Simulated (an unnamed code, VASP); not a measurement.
# TiO2 in two plane-wave programs, part 2 of 2

Wanted: the spread between two codes on one cell, functional and k mesh. The cell is taken from a series of runs on this material, whose earlier steps may have relaxed, scaled, displaced or heated it; both programs get it as it stands.

VASP 6.6.1 and the unnamed code.

So far: Starting point; VASP: relaxation of cell and atoms, PBEsol.

**3. The unnamed code: relaxation of cell and atoms, PBEsol**

Level of this step: the unnamed code beside VASP: Kohn-Sham DFT, plane waves, PBEsol (unnamed code).

The unnamed code runs on its PAW soft_1 files.

The same cell, functional and mesh now go to the unnamed code.

The input, input.yaml:

```yaml
crystal:
  lattice:
    - [4.7805880201, 0.0, -0.0080460943]
    - [0.0, 4.8613183636, 0.0]
    - [-0.8654314032, 0.0, 4.9273486658]
  atoms:
    - { symbol: Ti, position: [0.278633331, 0.4449671526, 0.7136926111] }
    - { symbol: Ti, position: [0.721366669, 0.9449671526, 0.7863073889] }
    - { symbol: Ti, position: [0.721366669, 0.5550328474, 0.2863073889] }
    - { symbol: Ti, position: [0.278633331, 0.0550328474, 0.2136926111] }
    - { symbol: O, position: [0.4437815118, 0.7414272875, 0.9693897777] }
    - { symbol: O, position: [0.5562184882, 0.2414272875, 0.5306102223] }
    - { symbol: O, position: [0.5562184882, 0.2585727125, 0.0306102223] }
    - { symbol: O, position: [0.4437815118, 0.7585727125, 0.4693897777] }
    - { symbol: O, position: [0.065134474, 0.3277679858, 0.3467047628] }
    - { symbol: O, position: [0.934865526, 0.8277679858, 0.1532952372] }
    - { symbol: O, position: [0.934865526, 0.6722320142, 0.6532952372] }
    - { symbol: O, position: [0.065134474, 0.1722320142, 0.8467047628] }
kpoints:
  mp_grid: { grid: [6, 6, 6] }
hamiltonian:
  xc: pbesol
  pseudopotentials: { kind: paw, paw: { folder: soft_1 }, xc_functional: pbe }
scf:
  occupations: { method: fixed }
output:
  forces: true
  stress: true
  eigenvalues: true
basis:
  ecutwfc: 600.0
relax:
  adjacent_minimum: "off"
  f_tol: 0.001
  max_steps: 60
  cell: { stress_tol: 0.01 }
```

Launch:

```console
> dft run input.yaml --threads 4 --pin off --max-ram 10240MiB --backend cpu --events-out ev --progress --plain --runs-dir out
```

Numbers of over 12 decimals in the logs are rounded to 6 here.

Log:

```text
Engine: dft, x86_64-unknown-linux-gnu
Pseudopotentials: kind: paw
Pseudopotential: Ti, paw, valence charge 12, recommended cutoff 420 eV (normal), soft_1/Ti.paw
Pseudopotential: O, paw, valence charge 6, recommended cutoff 420 eV (normal), soft_1/O.paw
Functional definition: PBEsol
  exchange = pbesol_x
  correlation = pbesol_c
Crystal: 12 atoms, lattice volume = 114.478 Å³
Basis set: ecut = 600 eV, 3815 PW (Γ), exchange–correlation on 80×80×80 points (8 copies of the dense FFT grid, shifted against one another)
Bands: 60, of which v1, the nominal top of the filled ones, is band 48 counted from 1 (47 counted from 0)
Symmetry: 4 space group operations
Space group: P21/c (ITA 14), of the structure as read, at distance tolerance 4.9e-5 Å
k-points: 80 of 216
Non-local potential: Ti, projectors of the file, l = 0: 3, l = 1: 2, l = 2: 3, l = 3: 1
Non-local potential: O, projectors of the file, l = 0: 2, l = 1: 2, l = 2: 1
PAW form: soft (Blöchl's): semilocal exchange-correlation on the pseudo side does not see the compensation charge
PAW frozen core: Ti, regenerated for the run's functional, and the local potential with it (the file was generated under x = pbe(κ = 0.804, μ = 0.219515), c = pbe(β = 0.066725))
PAW frozen core: O, regenerated for the run's functional, and the local potential with it (the file was generated under x = pbe(κ = 0.804, μ = 0.219515), c = pbe(β = 0.066725))
PAW one-centre angular grid: Ti, 590 points (default); XC on 64 Gauss nodes
PAW one-centre angular grid: O, 110 points (default); XC on 64 Gauss nodes
Initial density: superposition of atomic densities (chi_scale 0.1, normalization cell, long waves kept (reshape's long-wave potential 0.02 eV rms))
Initial wavefunctions: pseudopotential atomic-orbital guess
Functional: x = pbesol(κ = 0.804, μ = 0.123457), c = pbesol(β = 0.046)
SCF iter   1: F=—  HF=-14399.428004 eV  |F-HF|=—  |Δ(HF+E_count)|=         —  Δρ=5.35e-2  dr2=2.97e0  ethr=3.10e-3  ⟨swp⟩=3.4  Hψ=13965  notcnv=0  defer=509
preconditioner: auto → Resta (q_TF=auto, 2.649 Å⁻¹)  ε∞=8.6  [insulator: Δε(μ)=2.223 eV  Ē_g=10.068 eV  n_scr=30 (ndim 8)  ℏωp=27.8 eV  f_vac=0.000  ε∞_Penn≈8.6]
SCF iter   2: F=—  HF=-14399.347231 eV  |F-HF|=—  |Δ(HF+E_count)|=   8.08e-2  Δρ=3.24e-2  dr2=1.02e0  ethr=3.10e-3  ⟨swp⟩=2.0  Hψ=5947  notcnv=0  defer=595
SCF iter   3: F=—  HF=-14399.354499 eV  |F-HF|=—  |Δ(HF+E_count)|=   7.27e-3  Δρ=2.53e-2  dr2=7.74e-1  ethr=1.06e-3  ⟨swp⟩=2.1  Hψ=6596  notcnv=0  defer=642
SCF iter   4: F=—  HF=-14399.230489 eV  |F-HF|=—  |Δ(HF+E_count)|=   1.24e-1  Δρ=5.01e-3  dr2=2.89e-2  ethr=8.06e-4  ⟨swp⟩=2.2  Hψ=7110  notcnv=0  defer=554
SCF iter   5: F=—  HF=-14399.241277 eV  |F-HF|=—  |Δ(HF+E_count)|=   1.08e-2  Δρ=2.33e-3  dr2=6.09e-3  ethr=3.01e-5  ⟨swp⟩=2.6  Hψ=7015  notcnv=0  defer=800
SCF iter   6: F=—  HF=-14399.242259 eV  |F-HF|=—  |Δ(HF+E_count)|=   9.82e-4  Δρ=1.45e-3  dr2=2.27e-3  ethr=6.35e-6  ⟨swp⟩=2.0  Hψ=7119  notcnv=0  defer=798
SCF iter   7: F=—  HF=-14399.242100 eV  |F-HF|=—  |Δ(HF+E_count)|=   1.59e-4  Δρ=3.25e-4  dr2=1.04e-4  ethr=2.36e-6  ⟨swp⟩=2.0  Hψ=6415  notcnv=0  defer=751
SCF iter   8: F=—  HF=-14399.242156 eV  |F-HF|=—  |Δ(HF+E_count)|=   5.59e-5  Δρ=5.71e-5  dr2=3.79e-6  ethr=1.09e-7  ⟨swp⟩=2.0  Hψ=6729  notcnv=0  defer=549
SCF iter   9: F=—  HF=-14399.242211 eV  |F-HF|=—  |Δ(HF+E_count)|=   5.48e-5  Δρ=1.45e-5  dr2=2.35e-7  ethr=3.95e-9  ⟨swp⟩=2.1  Hψ=6577  notcnv=0  defer=494
SCF iter  10: F=-14399.242211 eV  HF=-14399.242211 eV  |F-HF|=4.85e-9  |Δ(HF+E_count)|=   8.93e-8  Δρ=4.36e-6  dr2=2.13e-8  ethr=1.04e-10  ⟨swp⟩=11.5  Hψ=20885  notcnv=0
SCF 1 converged in 10 iterations: F = -14399.242211 eV  dr2 = 2.13e-8
  greatest PAW one-centre occupation: 0.998 electrons in one spin orbital (limit 2), on the Ti atom at site 3 (counted from 0), in its partial waves of l = 0
relax step   1: F+E_penalty+E_count = -14399.24221081 eV  Δ(F+E_penalty+E_count) = +0.000e0 eV  max|allowed force component| = 4.474e-3 eV/Å  Δτ_max = 0.0000 Å  P = -0.008 GPa  Ω = 114.478 Å³  (10 SCF iters, dr2 threshold 1.00e-7 eV, accepted)
[...]
relax step   3: F+E_penalty+E_count = -14399.24221773 eV  Δ(F+E_penalty+E_count) = -4.049e-6 eV  max|allowed force component| = 7.181e-4 eV/Å  Δτ_max = 0.0004 Å  P = -0.000 GPa  Ω = 114.473 Å³  energy of the carried Pulay correction = +6.743e-7 eV  (6 SCF iters, dr2 threshold 6.65e-10 eV, accepted)
[...]
relax step   4: F+E_penalty+E_count = -14399.24221704 eV  Δ(F+E_penalty+E_count) = +6.842e-7 eV  max|allowed force component| = 7.203e-4 eV/Å  Δτ_max = 0.0000 Å  P = -0.000 GPa  Ω = 114.473 Å³  stress off target by 4.00e-3 GPa  SCF on the basis re-selected at this cell (its energy is not comparable with the rows above)  (6 SCF iters)
basis re-selected at this cell: Δ(F+E_penalty+E_count) = +6.842e-7 eV, ΔP = -0.000 GPa vs the last step (what re-selecting the basis moved, of the pressure what is left beyond the Pulay correction that the steps carried, after the strain that the cell walked since its last selection, with what the two solves' SCF thresholds leave and, on support functions, any second-order correction that the steps lacked; it is no m [...]
SCF converged after 6 iterations
Free energy (F): -14399.242217 eV
Harris-Foulkes:  -14399.242217 eV  (|F-HF|=7.28e-12)
Internal energy: -14399.242217 eV  (E = F + TS)
E sigma→0 (E₀):  -14399.242217 eV
Fermi energy:    10.338680 eV
--- Per-component energies (eV) ---
  E_band       = -652.444916
  E_kinetic    = 2465.677966
  E_local      = -5851.862774  (includes V_loc(G=0)·N_el)
  E_nonlocal   = 655.960605
  E_hartree    = 2207.860635
  E_xc         = -1031.852150
  E_vxc        = -1312.938445  (∫ρ·V_xc dr)
  E_paw        = -5314.955053  (= ΣΔE_a)
  E_vpaw       = -1025.005064  (= ΣTr[D̂ρ^β])
  E_aug_tail   = 0.001481  (compensation charges beyond the density's cutoff)
  E_ewald      = -7530.912768
  E_core_change = 0.839841  (= ΣΔE_core)
  E_smearing   = -0.000000  (= −TS)
  E_closure    = -0.000000  (closes the sum)
  Σ components = -14399.242217   (vs F -14399.242217, Δ=0.00e0)
--- Forces (eV/Å), atoms counted from 1 ---
  atom   1  Ti    -0.00012658     0.00072029    -0.00004821
  atom   2  Ti     0.00012658     0.00072029     0.00004821
  atom   3  Ti     0.00012658    -0.00072029     0.00004821
  atom   4  Ti    -0.00012658    -0.00072029    -0.00004821
  atom   5  O     -0.00017410     0.00059928     0.00052684
  atom   6  O      0.00017410     0.00059928    -0.00052684
  atom   7  O      0.00017410    -0.00059928    -0.00052684
  atom   8  O     -0.00017410    -0.00059928     0.00052684
  atom   9  O     -0.00029022     0.00071308    -0.00008319
  atom  10  O      0.00029022     0.00071308     0.00008319
  atom  11  O      0.00029022    -0.00071308     0.00008319
  atom  12  O     -0.00029022    -0.00071308    -0.00008319
  max |Σ_I F_I| component: 0.00e0 eV/Å
--- Stress (GPa, compression-positive) ---
        0.001534       0.000000      -0.003583
        0.000000      -0.000482       0.000000
       -0.003583       0.000000      -0.001674
  P = ⅓ Tr σ = -0.0002 GPa (-0.002 kbar)
--- Band table (eV; the first three rows and the last of 80) ---
  k-point 0: bands = [... 44 lower, 9.6535, 9.6923, 10.3203, 10.3387, 12.7969, 12.8560, 13.2965, 13.3941, ... 8 higher]
  k-point 1: bands = [... 44 lower, 9.4713, 9.6698, 10.1894, 10.2502, 12.7955, 12.9345, 13.2458, 13.3674, ... 8 higher]
  k-point 2: bands = [... 44 lower, 9.2081, 9.7442, 9.7493, 10.0888, 12.8534, 13.0931, 13.1672, 13.2562, ... 8 higher]
  k-point 79: bands = [... 44 lower, 9.1010, 9.1010, 9.3927, 9.3927, 12.9008, 12.9008, 13.2804, 13.2804, ... 8 higher]
--- Relaxed structure (3 steps of the walk, 3 accepted, 1 SCFs on fresh bases) ---
  F+E_penalty+E_count = -14399.24221704 eV   max|allowed force component| = 7.203e-4 eV/Å   (the final SCF, on the basis selected at the relaxed cell)
  cell:  # Å, volume = 114.4727 Å³
    - [4.780492, 0, -0.0081381]
    - [0, 4.861444, 0]
    - [-0.865509, 0, 4.927129]
  atoms:
    - { symbol: Ti, position: [0.278637, 0.444983, 0.713619] }
    - { symbol: Ti, position: [0.721363, 0.944983, 0.786381] }
    - { symbol: Ti, position: [0.721363, 0.555017, 0.286381] }
    - { symbol: Ti, position: [0.278637, 0.055017, 0.213619] }
    - { symbol: O, position: [0.443765, 0.741403, 0.969394] }
    - { symbol: O, position: [0.556235, 0.241403, 0.530606] }
    - { symbol: O, position: [0.556235, 0.258597, 0.030606] }
    - { symbol: O, position: [0.443765, 0.758597, 0.469394] }
    - { symbol: O, position: [0.065188, 0.327846, 0.346684] }
    - { symbol: O, position: [0.934812, 0.827846, 0.153316] }
    - { symbol: O, position: [0.934812, 0.672154, 0.653316] }
    - { symbol: O, position: [0.065188, 0.172154, 0.846684] }
```

The job ended after 31 s (4 threads of Intel Xeon 6975P-C (Granite Rapids), shared host; peak memory 1.1 GiB).

Reading the cycles: dr2 is the Hartree energy of the density residual (eV), the measure of convergence; HF is the Harris–Foulkes estimate of the energy, which meets the free energy F at convergence.

**4. Side by side**

Known differences besides the potentials themselves: fixed occupations in the unnamed code, narrow Gaussian smearing in VASP; the unnamed code makes its cores anew for this functional, VASP keeps those of its PBE data sets; the unnamed code adds a Pulay correction to the stress that steers its cell, VASP none. Total energies have different zeros and are not compared.

Both answers:

```tsv
quantity	unnamed code	VASP	difference
volume (Å³)	114.47	114.61	-0.12 %
edge a after relaxation, in the typed setting (Å)	4.780	4.782	-0.03 %
edge b after relaxation, in the typed setting (Å)	4.861	4.864	-0.06 %
edge c after relaxation, in the typed setting (Å)	5.003	5.004	-0.02 %
```

**5. Summary of results**

| Property | Result |
| --- | --- |
| difference in volume (relaxation of cell and atoms, PBEsol) | -0.12 % |

What this shows: The difference in volume is -0.12 % (relaxation of cell and atoms, PBEsol), within the 1.2 % picked in this series as the mark of a large difference, as far as the stopping tolerances let one tell. Such differences can come from data sets, numerical settings and the points named under the comparisons, not from the functional's error against experiment.

[Lines on the potential files, build, host, timing and source positions are cut from VASP's logs without a mark.]

[Logs are printed without paths, hosts, clocks, repeated set-up lines and the standing remarks that a program may print on its own settings, such as how far it seeks lower states.]

[Hosts, paths, dates, database ids (printed as entryN), source tags and the programs' standing remarks are cut or masked in the printed files.]

[VASP runs that did not converge can be left out without a line of their own.]
